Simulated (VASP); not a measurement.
# AlCr4CuS8 (F-43m) in VASP: single point with PBEsol+U

Aim: the single point of AlCr4CuS8 with PBEsol+U.

All numbers are computed with VASP 6.6.1; they aren't measurements. Logs are shortened: lines on timing, memory, paths and dates and some standing lists are left out, and cuts for length are marked.

### Step 1. The cell of the first run

The structure is cubic, space group F-43m (No. 216). Conventional cell: a = 9.972 Å, b = 9.972 Å, c = 9.972 Å, α = 90.00°, β = 90.00°, γ = 90.00°. Within 3.0 Å of Al (site symmetry -43m) lie 4 S at 2.28 Å. Within 3.2 Å of Cr (site symmetry 3m) lie 6 S at 2.39 to 2.46 Å. Cu (site symmetry -43m) has 4 S at 2.28 Å within 3.0 Å. Within 3.0 Å of S (site symmetry 3m) lie 1 Cu at 2.28 Å and 3 Cr at 2.39 Å. Within 3.0 Å of S (site symmetry 3m) lie 1 Al at 2.28 Å and 3 Cr at 2.46 Å.

### Step 2. Single point, PBEsol+U, collinear spin, ferromagnetic start

Contents of INCAR:

```
SYSTEM = AlCr4CuS8
ALGO     = Normal         ! electronic algorithm
EDIFF    = 1E-6           ! SCF threshold, eV
ENCUT    = 600            ! plane-wave cutoff, eV
GGA      = PS             ! functional
GGA_COMPAT= .False.      
ISIF     = 2              ! what is computed and relaxed
ISMEAR   = -1             ! smearing method
ISPIN    = 2              ! spin polarisation
LASPH    = .True.         ! aspherical terms in the spheres
LCHARG   = .False.        ! write CHGCAR
LDAU     = .True.         ! DFT+U
LDAUJ    = 0 0 0 0      
LDAUL    = -1 2 -1 -1     ! shell
LDAUPRINT= 1            
LDAUTYPE = 2            
LDAUU    = 0 5 0 0        ! U, eV
LMAXMIX  = 4              ! l up to which the mixer works
LORBIT   = 11             ! projections on sites
LREAL    = .False.        ! projectors in reciprocal space
LWAVE    = .False.        ! write WAVECAR
MAGMOM   = 0 3.9 3.9 3.9 3.9 0 0 0 0 0 0 0 0 0 ! initial moments
NBANDS   = 72             ! bands
NELM     = 200            ! most SCF steps
PREC     = Accurate       ! precision mode
SIGMA    = 0.1            ! smearing width, eV
```

Contents of KPOINTS:

```
k-points
0
Gamma
  5 5 5
  0 0 0
```

Contents of POSCAR:

```
AlCr4CuS8
1.0
    0.0000000000      4.9857567877      4.9857567915
    4.9857567915      0.0000000000      4.9857567915
    4.9857567915      4.9857567877      0.0000000000
Al Cr Cu S
1 4 1 8
Direct
    0.5000000000      0.5000000000      0.5000000000
    0.1218415948      0.1218415941      0.1218415948
    0.6344752163      0.1218415948      0.1218415941
    0.1218415948      0.6344752163      0.1218415948
    0.1218415941      0.1218415948      0.6344752163
    0.7500000000      0.7500000000      0.7500000000
    0.8818607790      0.8818607792      0.8818607790
    0.8818607792      0.8818607790      0.3544176628
    0.8818607790      0.3544176628      0.8818607790
    0.3544176628      0.8818607790      0.8818607792
    0.3682099307      0.3682099304      0.3682099307
    0.3682099304      0.3682099307      0.8953702082
    0.3682099307      0.8953702082      0.3682099307
    0.8953702082      0.3682099307      0.3682099304
```

Potentials or basis: VASP PAW PBE potentials, release 64 (Al, Cr_pv, Cu, S).

The run is started by

```sh
$ cat potpaw_PBE.64/Al/POTCAR potpaw_PBE.64/Cr_pv/POTCAR potpaw_PBE.64/Cu/POTCAR potpaw_PBE.64/S/POTCAR > POTCAR
$ mpirun -np 1 vasp_std > vasp.out
```

OUTCAR:

```text
SYSTEM = AlCr4CuS8
   EDIFF = 1E-6
   ENCUT = 600
   GGA = PS
   ISIF = 2
   ISMEAR = -1
   ISPIN = 2
   LASPH = .True.
   LORBIT = 11
   LREAL = .False.
   NELM = 200
   PREC = Accurate

 ion  position               nearest neighbor table
   1  0.500  0.500  0.500-  13 2.28  12 2.28  14 2.28  11 2.28
   2  0.122  0.122  0.122-   8 2.39  10 2.39   9 2.39  13 2.46  12 2.46  14 2.46
   3  0.634  0.122  0.122-   7 2.39   9 2.39   8 2.39  12 2.46  11 2.46  13 2.46
   4  0.122  0.634  0.122-   8 2.39  10 2.39   7 2.39  11 2.46  12 2.46  14 2.46
   5  0.122  0.122  0.634-   7 2.39   9 2.39  10 2.39  14 2.46  11 2.46  13 2.46
   6  0.750  0.750  0.750-   7 2.28   8 2.28   9 2.28  10 2.28
   7  0.882  0.882  0.882-   6 2.28   5 2.39   3 2.39   4 2.39
   8  0.882  0.882  0.354-   6 2.28   4 2.39   2 2.39   3 2.39
   9  0.882  0.354  0.882-   6 2.28   5 2.39   3 2.39   2 2.39
  10  0.354  0.882  0.882-   6 2.28   4 2.39   2 2.39   5 2.39
  11  0.368  0.368  0.368-   1 2.28   4 2.46   3 2.46   5 2.46
  12  0.368  0.368  0.895-   1 2.28   3 2.46   2 2.46   4 2.46
  13  0.368  0.895  0.368-   1 2.28   2 2.46   3 2.46   5 2.46
  14  0.895  0.368  0.368-   1 2.28   5 2.46   2 2.46   4 2.46

  LATTYP: Found a face centered cubic cell.
 ALAT       =     9.9715135830

  Lattice vectors:

 A1 = (   0.0000000000,   4.9857567877,   4.9857567915)
 A2 = (   4.9857567915,   0.0000000000,   4.9857567915)
 A3 = (   4.9857567915,   4.9857567877,   0.0000000000)

Analysis of symmetry for initial positions (statically):
=====================================================================
 Subroutine PRICEL returns:
 Original cell was already a primitive cell.

 Routine SETGRP: Setting up the symmetry group for a
 face centered cubic supercell.

 Subroutine GETGRP returns: Found 24 space group operations
 (whereof 24 operations were pure point group operations)
 out of a pool of 48 trial point group operations.

The static configuration has the point symmetry T_d .

Analysis of symmetry for dynamics (positions and initial velocities):
=====================================================================
 Subroutine PRICEL returns:
 Original cell was already a primitive cell.

 Routine SETGRP: Setting up the symmetry group for a
 face centered cubic supercell.

 Subroutine GETGRP returns: Found 24 space group operations
 (whereof 24 operations were pure point group operations)
 out of a pool of 48 trial point group operations.

The dynamic configuration has the point symmetry T_d .

Analysis of structural, dynamic, and magnetic symmetry:
=====================================================================
 Subroutine PRICEL returns:
 Original cell was already a primitive cell.

 Routine SETGRP: Setting up the symmetry group for a
 face centered cubic supercell.

 Subroutine GETGRP returns: Found 24 space group operations
 (whereof 24 operations were pure point group operations)
 out of a pool of 48 trial point group operations.

The overall configuration has the point symmetry T_d .

 Subroutine INISYM returns: Found 24 space group operations
 (whereof 24 operations are pure point group operations),
 and found     1 'primitive' translations

----------------------------------------------------------------------------------------

                                     Primitive cell

  volume of cell :     247.8696

  direct lattice vectors                    reciprocal lattice vectors
     0.000000000  4.985756788  4.985756792    -0.100285678  0.100285678  0.100285678
     4.985756792  0.000000000  4.985756792     0.100285678 -0.100285678  0.100285678
     4.985756792  4.985756788  0.000000000     0.100285678  0.100285678 -0.100285678

  length of vectors
     7.050924871  7.050924873  7.050924871     0.173699890  0.173699890  0.173699890

  position of ions in fractional coordinates (direct lattice)
[... 132 lines left out ...]

spin component  1
[... 116 lines left out ...]
  o =  0.0271  v =  0.0000  0.0000  0.0000  0.0000  0.0000  0.5774 -0.5774 -0.0000 -0.5774 -0.0000      0.0000  0.0000  0.0000  0.0000  0.0000  0.0000  0.0000  0.0000  0.0000  0.0000
  o =  0.0283  v =  0.0000  0.0000  0.0000  0.0000  0.0000 -0.7071 -0.7071  0.0005  0.0000 -0.0003      0.0000  0.0000  0.0000  0.0000  0.0000  0.0000  0.0000  0.0000  0.0000  0.0000
  o =  0.0283  v =  0.0000  0.0000  0.0000  0.0000  0.0000  0.4083 -0.4082 -0.0003  0.8165 -0.0005      0.0000  0.0000  0.0000  0.0000  0.0000  0.0000  0.0000  0.0000  0.0000  0.0000
  o =  0.1699  v =  0.0000  0.0000  0.0000  0.0000  0.0000 -0.0002  0.0002 -0.5000 -0.0005 -0.8660      0.0000  0.0000  0.0000  0.0000  0.0000  0.0000  0.0000  0.0000  0.0000  0.0000
  o =  0.1699  v =  0.0000  0.0000  0.0000  0.0000  0.0000  0.0004  0.0004  0.8660  0.0000 -0.5000      0.0000  0.0000  0.0000  0.0000  0.0000  0.0000  0.0000  0.0000  0.0000  0.0000
  o =  0.4257  v = -0.0194  0.0194 -0.4994 -0.0388 -0.8650  0.0000  0.0000  0.0000  0.0000  0.0000      0.0000  0.0000  0.0000  0.0000  0.0000  0.0000  0.0000  0.0000  0.0000  0.0000
  o =  0.4257  v =  0.0336  0.0336  0.8650 -0.0000 -0.4994  0.0000  0.0000  0.0000  0.0000  0.0000      0.0000  0.0000  0.0000  0.0000  0.0000  0.0000  0.0000  0.0000  0.0000  0.0000
  o =  0.9165  v = -0.5774  0.5774  0.0000  0.5774  0.0000  0.0000  0.0000  0.0000  0.0000  0.0000      0.0000  0.0000  0.0000  0.0000  0.0000  0.0000  0.0000  0.0000  0.0000  0.0000
  o =  0.9255  v = -0.7063 -0.7063  0.0412  0.0000 -0.0238  0.0000  0.0000  0.0000  0.0000  0.0000      0.0000  0.0000  0.0000  0.0000  0.0000  0.0000  0.0000  0.0000  0.0000  0.0000
  o =  0.9255  v = -0.4078  0.4078  0.0238 -0.8156  0.0412  0.0000  0.0000  0.0000  0.0000  0.0000      0.0000  0.0000  0.0000  0.0000  0.0000  0.0000  0.0000  0.0000  0.0000  0.0000

 number of electron     110.0000013 magnetization      12.0034526

 Free energy of the ion-electron system (eV)
  ---------------------------------------------------
  ext. energy  EPLUGINS =         0.00000000
  ---------------------------------------------------
  free energy    TOTEN  =       -83.01929523 eV

  energy without entropy =      -83.01451855  energy(sigma->0) =      -83.01690689

 E-fermi :   6.0103     XC(G=0): -10.4858

 val. band max:        5.5697529320   @ k =   0.0000   0.0000   0.0000
 cond. band min:       6.4471292815   @ k =  -0.4000   0.4000  -0.0000
 fundamental gap:      0.8773763495
 Fermi energy:         6.0102779655

 spin component 1

 k-point     1 :       0.0000    0.0000    0.0000
  band No.  band energies     occupation
      1     -38.7021      1.00000
      2     -38.6891      1.00000
      3     -38.6891      1.00000
      4     -38.6891      1.00000
      5     -38.6840      1.00000
      6     -38.6840      1.00000
[... 689 lines left out ...]
     66       7.2377      0.00000
     67       7.3104      0.00000
 Fermi energy:         6.0102779655

 spin component 2

 k-point     1 :       0.0000    0.0000    0.0000
  band No.  band energies     occupation
      1     -35.4712      1.00000
      2     -35.4712      1.00000
      3     -35.4712      1.00000
      4     -35.4689      1.00000
      5     -35.4689      1.00000
      6     -35.4583      1.00000
[... 689 lines left out ...]
     66       9.9572      0.00000
     67      10.1246      0.00000
 [bands above 67 left out]

------------------------ aborting loop because EDIFF is reached ----------------------------------------

  FORCE on cell =-STRESS in cart. coord.  units (eV):
  Direction    XX          YY          ZZ          XY          YZ          ZX
  --------------------------------------------------------------------------------------
  -------------------------------------------------------------------------------------
  Total        0.3119575      0.3119575      0.3119575      0.0000000      0.0000000      0.0000000
  in kB        2.0164280      2.0164280      2.0164280      0.0000000      0.0000000      0.0000000
  external PRESSURE =       2.0164280 kB  Pullay stress =       0.0000000 kB

 VOLUME and BASIS-vectors are now :
 -----------------------------------------------------------------------------
  energy-cutoff  :      600.00
  volume of cell :      247.87
      direct lattice vectors                 reciprocal lattice vectors
     0.000000000  4.985756788  4.985756792    -0.100285678  0.100285678  0.100285678
     4.985756792  0.000000000  4.985756792     0.100285678 -0.100285678  0.100285678
     4.985756792  4.985756788  0.000000000     0.100285678  0.100285678 -0.100285678

 POSITION                                       TOTAL-FORCE (eV/Angst)
 -----------------------------------------------------------------------------------
      4.98576      4.98576      4.98576         0.000000     -0.000000     -0.000000
      1.21495      1.21495      1.21495        -0.041746     -0.041746     -0.041746
      1.21495      3.77081      3.77081        -0.041746      0.041746      0.041746
      3.77081      1.21495      3.77081         0.041746     -0.041746      0.041746
      3.77081      3.77081      1.21495         0.041746      0.041746     -0.041746
      7.47864      7.47864      7.47864         0.000000     -0.000000     -0.000000
      8.79349      8.79349      8.79349        -0.024752     -0.024752     -0.024752
      6.16378      6.16378      8.79349         0.024752      0.024752     -0.024752
      6.16378      8.79349      6.16378         0.024752     -0.024752      0.024752
      8.79349      6.16378      6.16378        -0.024752      0.024752      0.024752
      3.67161      3.67161      3.67161         0.010396      0.010396      0.010396
      6.29990      6.29990      3.67161        -0.010396     -0.010396      0.010396
      6.29990      3.67161      6.29990        -0.010396      0.010396     -0.010396
      3.67161      6.29990      6.29990         0.010396     -0.010396     -0.010396
 -----------------------------------------------------------------------------------
    total drift:                                0.000001      0.000001      0.000001

  FREE ENERGIE OF THE ION-ELECTRON SYSTEM (eV)
  ---------------------------------------------------
  free  energy   TOTEN  =       -83.0192952301 eV

  energy  without entropy=      -83.0145185458  energy(sigma->0) =      -83.01690689

 total charge

# of ion       s       p       d       tot
------------------------------------------
    1        0.372   0.360   0.000   0.731
    2        0.283   6.283   4.017  10.584
    3        0.283   6.283   4.017  10.584
    4        0.283   6.283   4.017  10.584
    5        0.283   6.283   4.017  10.584
    6        0.384   0.394   9.224  10.002
    7        1.319   2.410   0.000   3.729
    8        1.319   2.410   0.000   3.729
    9        1.319   2.410   0.000   3.729
   10        1.319   2.410   0.000   3.729
   11        1.312   2.452   0.000   3.764
   12        1.312   2.452   0.000   3.764
   13        1.312   2.452   0.000   3.764
   14        1.312   2.452   0.000   3.764
--------------------------------------------------
tot         12.412  45.336  25.293  83.041

 magnetization (x)

# of ion       s       p       d       tot
------------------------------------------
    1        0.005   0.008   0.000   0.013
    2        0.036   0.038   3.186   3.260
    3        0.036   0.038   3.186   3.260
    4        0.036   0.038   3.186   3.260
    5        0.036   0.038   3.186   3.260
    6        0.002   0.001  -0.134  -0.132
    7       -0.011  -0.176   0.000  -0.187
    8       -0.011  -0.176   0.000  -0.187
    9       -0.011  -0.176   0.000  -0.187
   10       -0.011  -0.176   0.000  -0.187
   11       -0.008  -0.100   0.000  -0.107
   12       -0.008  -0.100   0.000  -0.107
   13       -0.008  -0.100   0.000  -0.107
   14       -0.008  -0.100   0.000  -0.107
--------------------------------------------------
tot          0.077  -0.944  12.609  11.742
```

It took 14 min on 1 thread of Intel Xeon Platinum 8488C (Sapphire Rapids), shared host; peak memory 0.76 GiB.

What came out:

```yaml
Free_energy: -83.0193 eV
Pressure: 0.2 GPa
Largest_force: 0.072 eV/Å
Band_gap_on_the_k_mesh: 0.88 eV (least direct gap 1.01 eV)
Net_moment: 12.00 μB per cell
Site_moments: Al +0.01; Cr +3.26; Cu -0.13; S -0.19, -0.11 (each value once) μB
Valence_electrons_inside_the_program's_atomic_spheres: Al 0.73; Cr 10.58; Cu 10.00; S 3.73, 3.76 (each value once)
```

Forces on the atoms (eV/Å):
```
Al   0.000  0.000  0.000
Cr  -0.042 -0.042 -0.042
Cr  -0.042  0.042  0.042
Cr   0.042 -0.042  0.042
Cr   0.042  0.042 -0.042
Cu   0.000  0.000  0.000
S   -0.025 -0.025 -0.025
S    0.025  0.025 -0.025
S    0.025 -0.025  0.025
S   -0.025  0.025  0.025
S    0.010  0.010  0.010
S   -0.010 -0.010  0.010
S   -0.010  0.010 -0.010
S    0.010 -0.010 -0.010
```

Eigenvalues of the final occupation matrices:
| site | spin | trace | eigenvalues |
| --- | --- | --- | --- |
| site 2 d | 1 | 3.62 | 0.43 0.43 0.92 0.93 0.93 |
| site 2 d | 2 | 0.42 | 0.03 0.03 0.03 0.17 0.17 |
| site 3 d | 1 | 3.62 | 0.43 0.43 0.92 0.93 0.93 |
| site 3 d | 2 | 0.42 | 0.03 0.03 0.03 0.17 0.17 |
| site 4 d | 1 | 3.62 | 0.43 0.43 0.92 0.93 0.93 |
| site 4 d | 2 | 0.42 | 0.03 0.03 0.03 0.17 0.17 |
| site 5 d | 1 | 3.62 | 0.43 0.43 0.92 0.93 0.93 |
| site 5 d | 2 | 0.42 | 0.03 0.03 0.03 0.17 0.17 |

Caveat: the PAW data sets were made with another functional, which shifts forces and pressure a little; an odd mesh through Γ misses points on the zone boundary, where band edges can lie; the run started ferromagnetic, and an antiferromagnetic order may lie lower in energy.
